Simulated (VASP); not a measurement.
# NbRh (P4/mmm) in VASP: single point with PBEsol

Aim: the single point of NbRh with PBEsol.

Program: VASP 6.6.1. These are calculated values, not measurements. Logs are shortened: lines on timing, memory, paths and dates and some standing lists are left out, and cuts for length are marked.

## (1) Starting point

Symmetry: P4/mmm, No. 123, tetragonal system. Conventional cell: a = 2.842 Å, b = 2.842 Å, c = 3.809 Å, α = 90.00°, β = 90.00°, γ = 90.00°. Nb (site symmetry 4/mmm) is surrounded by 8 Rh at 2.77 Å and 4 Nb at 2.84 Å. Rh (site symmetry 4/mmm) has 8 Nb at 2.77 Å and 4 Rh at 2.84 Å as nearest neighbours.

## (2) Single point, PBEsol

Contents of INCAR:

```
  PREC = Accurate
  ENCUT = 520
  EDIFF = 1E-7
  ISMEAR = 1
  SIGMA = 0.05
  LREAL = False
  LASPH = True
  NELM = 60
  ALGO = Normal
  ISIF = 2
  LWAVE = False
  LCHARG = False
  GGA = PS
  NBANDS = 21
```

Contents of KPOINTS:

```
Automatic mesh
0
Gamma
  9 9 7
```

Contents of POSCAR:

```
NbRh
1.0
    2.8420000000      0.0000000000      0.0000000000
    0.0000000000      2.8420000000      0.0000000000
    0.0000000000      0.0000000000      3.8090000000
Nb Rh
1 1
Direct
    0.0000000000      0.0000000000      0.0000000000
    0.5000000000      0.5000000000      0.5000000000
```

Potentials or basis: VASP PAW PBE potentials, release 64 (Nb_sv, Rh_pv).

Command:

```bash
$ cat potpaw_PBE.64/Nb_sv/POTCAR potpaw_PBE.64/Rh_pv/POTCAR > POTCAR
$ mpirun -np 1 vasp_std > vasp.out
```

OUTCAR:

```text
PREC = Accurate
   ENCUT = 520
   EDIFF = 1E-7
   ISMEAR = 1
   LREAL = False
   LASPH = True
   NELM = 60
   ISIF = 2
   GGA = PS

 ion  position               nearest neighbor table
   1  0.000  0.000  0.000-   2 2.77   2 2.77   2 2.77   2 2.77   2 2.77   2 2.77   2 2.77   2 2.77

   2  0.500  0.500  0.500-   1 2.77   1 2.77   1 2.77   1 2.77   1 2.77   1 2.77   1 2.77   1 2.77

  LATTYP: Found a simple tetragonal cell.
 ALAT       =     2.8420000000
 C/A-ratio  =     1.3402533427

  Lattice vectors:

 A1 = (   2.8420000000,   0.0000000000,   0.0000000000)
 A2 = (   0.0000000000,   2.8420000000,   0.0000000000)
 A3 = (   0.0000000000,   0.0000000000,   3.8090000000)

Analysis of symmetry for initial positions (statically):
=====================================================================
 Subroutine PRICEL returns:
 Original cell was already a primitive cell.

 Routine SETGRP: Setting up the symmetry group for a
 simple tetragonal supercell.

 Subroutine GETGRP returns: Found 16 space group operations
 (whereof 16 operations were pure point group operations)
 out of a pool of 16 trial point group operations.

The static configuration has the point symmetry D_4h.

Analysis of symmetry for dynamics (positions and initial velocities):
=====================================================================
 Subroutine PRICEL returns:
 Original cell was already a primitive cell.

 Routine SETGRP: Setting up the symmetry group for a
 simple tetragonal supercell.

 Subroutine GETGRP returns: Found 16 space group operations
 (whereof 16 operations were pure point group operations)
 out of a pool of 16 trial point group operations.

The dynamic configuration has the point symmetry D_4h.

 Subroutine INISYM returns: Found 16 space group operations
 (whereof 16 operations are pure point group operations),
 and found     1 'primitive' translations

----------------------------------------------------------------------------------------

                                     Primitive cell

  volume of cell :      30.7652

  direct lattice vectors                    reciprocal lattice vectors
     2.842000000  0.000000000  0.000000000     0.351864884  0.000000000  0.000000000
     0.000000000  2.842000000  0.000000000     0.000000000  0.351864884  0.000000000
     0.000000000  0.000000000  3.809000000     0.000000000  0.000000000  0.262536099

  length of vectors
     2.842000000  2.842000000  3.809000000     0.351864884  0.351864884  0.262536099

  position of ions in fractional coordinates (direct lattice)
     0.000000000  0.000000000  0.000000000
     0.500000000  0.500000000  0.500000000

  ion indices of the primitive-cell ions
   primitive index   ion index
                 1           1
                 2           2

----------------------------------------------------------------------------------------

 KPOINTS: Automatic mesh

Automatic generation of k-mesh.
 Grid dimensions read from file:
 generate k-points for:    9    9    7

 Generating k-lattice:

  Cartesian coordinates                     Fractional coordinates (reciprocal lattice)
     0.039096098  0.000000000  0.000000000     0.111111111  0.000000000  0.000000000
     0.000000000  0.039096098  0.000000000     0.000000000  0.111111111  0.000000000
     0.000000000  0.000000000  0.037505157     0.000000000  0.000000000  0.142857143

  Length of vectors
     0.039096098  0.039096098  0.037505157

  Shift w.r.t. Gamma in fractional coordinates (k-lattice)
     0.000000000  0.000000000  0.000000000

 Subroutine IBZKPT returns following result:
 ===========================================

 Found     60 irreducible k-points:

 Following reciprocal coordinates:
            Coordinates               Weight
  0.000000  0.000000  0.000000      1.000000
  0.111111  0.000000  0.000000      4.000000
  0.222222  0.000000  0.000000      4.000000
  0.333333  0.000000  0.000000      4.000000
  0.444444  0.000000  0.000000      4.000000
  0.111111  0.111111  0.000000      4.000000
[... 16 lines left out ...]
  0.333333  0.111111  0.142857     16.000000
  0.444444  0.111111  0.142857     16.000000
 [... further k-points ...]
   k-points           NKPTS =     60   k-points in BZ     NKDIM =     60   number of bands    NBANDS=     21
   number of dos      NEDOS =    301   number of ions     NIONS =      2
   total plane-waves  NPLWV =  16128
   dimension x,y,z NGX =    24 NGY =   24 NGZ =   28
   dimension x,y,z NGXF=    48 NGYF=   48 NGZF=   56
   ions per type =               1   1
   NGX,Y,Z   is equivalent  to a cutoff of  14.04, 14.04, 12.22 a.u.
   NGXF,Y,Z  is equivalent  to a cutoff of  28.08, 28.08, 24.44 a.u.
 SYSTEM =  unknown system
   PREC   = accura    normal or accurate (medium, high low for compatibility)
   ISTART =      0    job   : 0-new  1-cont  2-samecut
   ICHARG =      2    charge: 1-file 2-atom 10-const
   ISPIN  =      1    spin polarized calculation?
   LNONCOLLINEAR =      F non collinear calculations
   LSORBIT =      F    spin-orbit coupling
   LASPH  =      T    aspherical Exc in radial PAW
   ENCUT  =  520.0 eV  38.22 Ry    6.18 a.u.   5.28  5.28  7.08*2*pi/ulx,y,z
   NELM   =     60;   NELMIN=  2; NELMDL= -5     # of ELM steps
   EDIFF  = 0.1E-06   stopping-criterion for ELM
   LREAL  =      F    real-space projection
   EDIFFG = 0.1E-05   stopping-criterion for IOM
   NSW    =      0    number of steps for IOM
   IBRION =     -1    ionic relax: 0-MD 1-quasi-New 2-CG
   NFREE  =      0    steps in history (QN), initial steepest desc. (CG)
   ISIF   =      2    stress and relaxation
   ISYM   =      2    0-nonsym 1-usesym 2-fastsym
   POTIM  = 0.5000    time-step for ionic-motion
   TEBEG  =    0.0;   TEEND  =   0.0 temperature during run
   PSTRESS=    0.0 pullay stress
   NELECT =      28.0000    total number of electrons
   NUPDOWN=      -1.0000    fix difference up-down
   EMIN   =  10.00;   EMAX   =-10.00  energy-range for DOS
   EFERMI =   0.00;   METHOD = LEGACY
   ISMEAR =     1;   SIGMA  =   0.05  broadening in eV -4-tet -1-fermi 0-gaus
   EFERMI_NEDOS =   21; number of points for ismear=-14 and -15
   IALGO  =     38    algorithm
   IMIX   =      4    mixing-type and parameters
     AMIX     =   0.40;   BMIX     =  1.00
     AMIX_MAG =   1.60;   BMIX_MAG =  1.00
  volume/ion in A,a.u.               =      15.38       103.81
  Fermi-wavevector in a.u.,A,eV,Ry     =   1.586504  2.998058 34.245789  2.516995
  Thomas-Fermi vector in A             =   2.685805
   LORBIT       =      0    0 simple, 1 ext, 2 COOP (PROOUT), +10 PAW based schemes
   GGA     = PS    functional components
   LHFCALC =     F    Hartree Fock is set to
   AEXX    =    0.0000 exact exchange contribution
   IVDW    =     0    specifies the selected vdW correction
   LEPSILON=     F    determine dielectric tensor
   LRPA    =     F    only Hartree local field effects (RPA)
 non-spin polarized calculation
 Methfessel and Paxton  Order N= 1 SIGMA  =   0.05
  energy-cutoff  :      520.00
  volume of cell :       30.77
 maximum number of plane-waves:       842
 NGX is ok and might be reduce to    24
   NGX = 11   NGY = 11   NGZ = 15

 number of electron      27.9999998 magnetization

 Free energy of the ion-electron system (eV)
  ---------------------------------------------------
  ext. energy  EPLUGINS =         0.00000000
  ---------------------------------------------------
  free energy    TOTEN  =       -19.94753239 eV

  energy without entropy =      -19.94829989  energy(sigma->0) =      -19.94778822

 E-fermi :  11.9514     XC(G=0): -13.5053

 val. band max:       11.9087194591   @ k =   0.4444   0.1111   0.0000
 cond. band min:      12.0046423680   @ k =   0.3333   0.1111   0.1429
 fundamental gap:      0.0959229089
 Fermi energy:        11.9514282102

 k-point     1 :       0.0000    0.0000    0.0000
  band No.  band energies     occupation
      1     -42.7861      2.00000
      2     -34.4351      2.00000
      3     -34.2459      2.00000
      4     -34.2459      2.00000
      5     -18.8750      2.00000
      6     -18.3427      2.00000
[... 13 lines left out ...]
     20      23.9523      0.00000
     21      23.9523      0.00000

 k-point     2 :       0.1111    0.0000    0.0000
  band No.  band energies     occupation
      1     -42.7732      2.00000
      2     -34.4317      2.00000
      3     -34.2719      2.00000
      4     -34.2436      2.00000
      5     -18.8660      2.00000
      6     -18.4683      2.00000
[... 13 lines left out ...]
     20      22.8409      0.00000
     21      24.8025      0.00000

 k-point     3 :       0.2222    0.0000    0.0000
  band No.  band energies     occupation
      1     -42.7405      2.00000
      2     -34.4230      2.00000
      3     -34.3373      2.00000
      4     -34.2375      2.00000
      5     -18.8432      2.00000
      6     -18.7775      2.00000
[... 13 lines left out ...]
     20      21.0423      0.00000
     21      25.9267      0.00000

 k-point     4 :       0.3333    0.0000    0.0000
  band No.  band energies     occupation
      1     -42.7029      2.00000
      2     -34.4131      2.00000
      3     -34.4110      2.00000
      4     -34.2306      2.00000
      5     -19.1148      2.00000
      6     -18.8170      2.00000
[... 13 lines left out ...]
     20      23.5609      0.00000
     21      25.0217      0.00000

 k-point     5 :       0.4444    0.0000    0.0000
  band No.  band energies     occupation
      1     -42.6782      2.00000
      2     -34.4586      2.00000
      3     -34.4067      2.00000
      4     -34.2260      2.00000
      5     -19.3277      2.00000
      6     -18.7999      2.00000
[... 13 lines left out ...]
     20      24.3574      0.00000
     21      25.9545      0.00000
[... 382 lines left out ...]
     20      24.1331      0.00000
     21      24.3689      0.00000

 k-point    22 :       0.2222    0.1111    0.1429
  band No.  band energies     occupation
      1     -42.7273      2.00000
      2     -34.4198      2.00000
      3     -34.3358      2.00000
      4     -34.2637      2.00000
      5     -18.8454      2.00000
      6     -18.7605      2.00000
[... 13 lines left out ...]
     20      22.1296      0.00000
     21      25.7286      0.00000

 k-point    23 :       0.3333    0.1111    0.1429
  band No.  band energies     occupation
      1     -42.6890      2.00000
      2     -34.4138      2.00000
      3     -34.4082      2.00000
      4     -34.2569      2.00000
      5     -19.0935      2.00000
      6     -18.8114      2.00000
[... 13 lines left out ...]
     20      22.0530      0.00000
     21      26.0916      0.00000

 k-point    24 :       0.4444    0.1111    0.1429
  band No.  band energies     occupation
      1     -42.6639      2.00000
      2     -34.4588      2.00000
      3     -34.4060      2.00000
      4     -34.2525      2.00000
      5     -19.3026      2.00000
      6     -18.7904      2.00000
[... 13 lines left out ...]
     20      23.2557      0.00000
     21      25.2261      0.00000

 [... further k-points ...]
[... 5 lines left out ...]
  --------------------------------------------------------------------------------------
  -------------------------------------------------------------------------------------
  Total       -0.5071973     -0.5071973      0.2753418      0.0000000      0.0000000      0.0000000
  in kB      -26.4136484    -26.4136484     14.3391564      0.0000000      0.0000000      0.0000000
  external PRESSURE =     -12.8293801 kB  Pullay stress =       0.0000000 kB

 VOLUME and BASIS-vectors are now :
 -----------------------------------------------------------------------------
  energy-cutoff  :      520.00
  volume of cell :       30.77
      direct lattice vectors                 reciprocal lattice vectors
     2.842000000  0.000000000  0.000000000     0.351864884  0.000000000  0.000000000
     0.000000000  2.842000000  0.000000000     0.000000000  0.351864884  0.000000000
     0.000000000  0.000000000  3.809000000     0.000000000  0.000000000  0.262536099

 POSITION                                       TOTAL-FORCE (eV/Angst)
 -----------------------------------------------------------------------------------
      0.00000      0.00000      0.00000         0.000000      0.000000      0.000000
      1.42100      1.42100      1.90450         0.000000      0.000000      0.000000
 -----------------------------------------------------------------------------------
    total drift:                                0.000000      0.000000     -0.000000

  FREE ENERGIE OF THE ION-ELECTRON SYSTEM (eV)
  ---------------------------------------------------
  free  energy   TOTEN  =       -19.9475323884 eV

  energy  without entropy=      -19.9482998868  energy(sigma->0) =      -19.94778822
```

It took 24 s on 1 thread of Intel Xeon Platinum 8259CL at 2.50GHz (Skylake/Cascade Lake), shared host; peak memory 0.17 GiB.

Results:

```
Free energy            : -19.9475 eV
Pressure               : -1.3 GPa
Band gap on the k mesh : none (metal or under the smearing width)
```

Levels at points of the mesh, in eV from the Fermi level:
| k point | band 12 | band 13 | band 14 | band 15 | band 16 | band 17 |
| --- | --- | --- | --- | --- | --- | --- |
| (0.00, 0.00, 0.00) | -2.24 | -0.91 | -0.67 | 1.24 | 4.22 | 4.22 |

Caveat: the PAW data sets were made with another functional, which shifts forces and pressure a little.
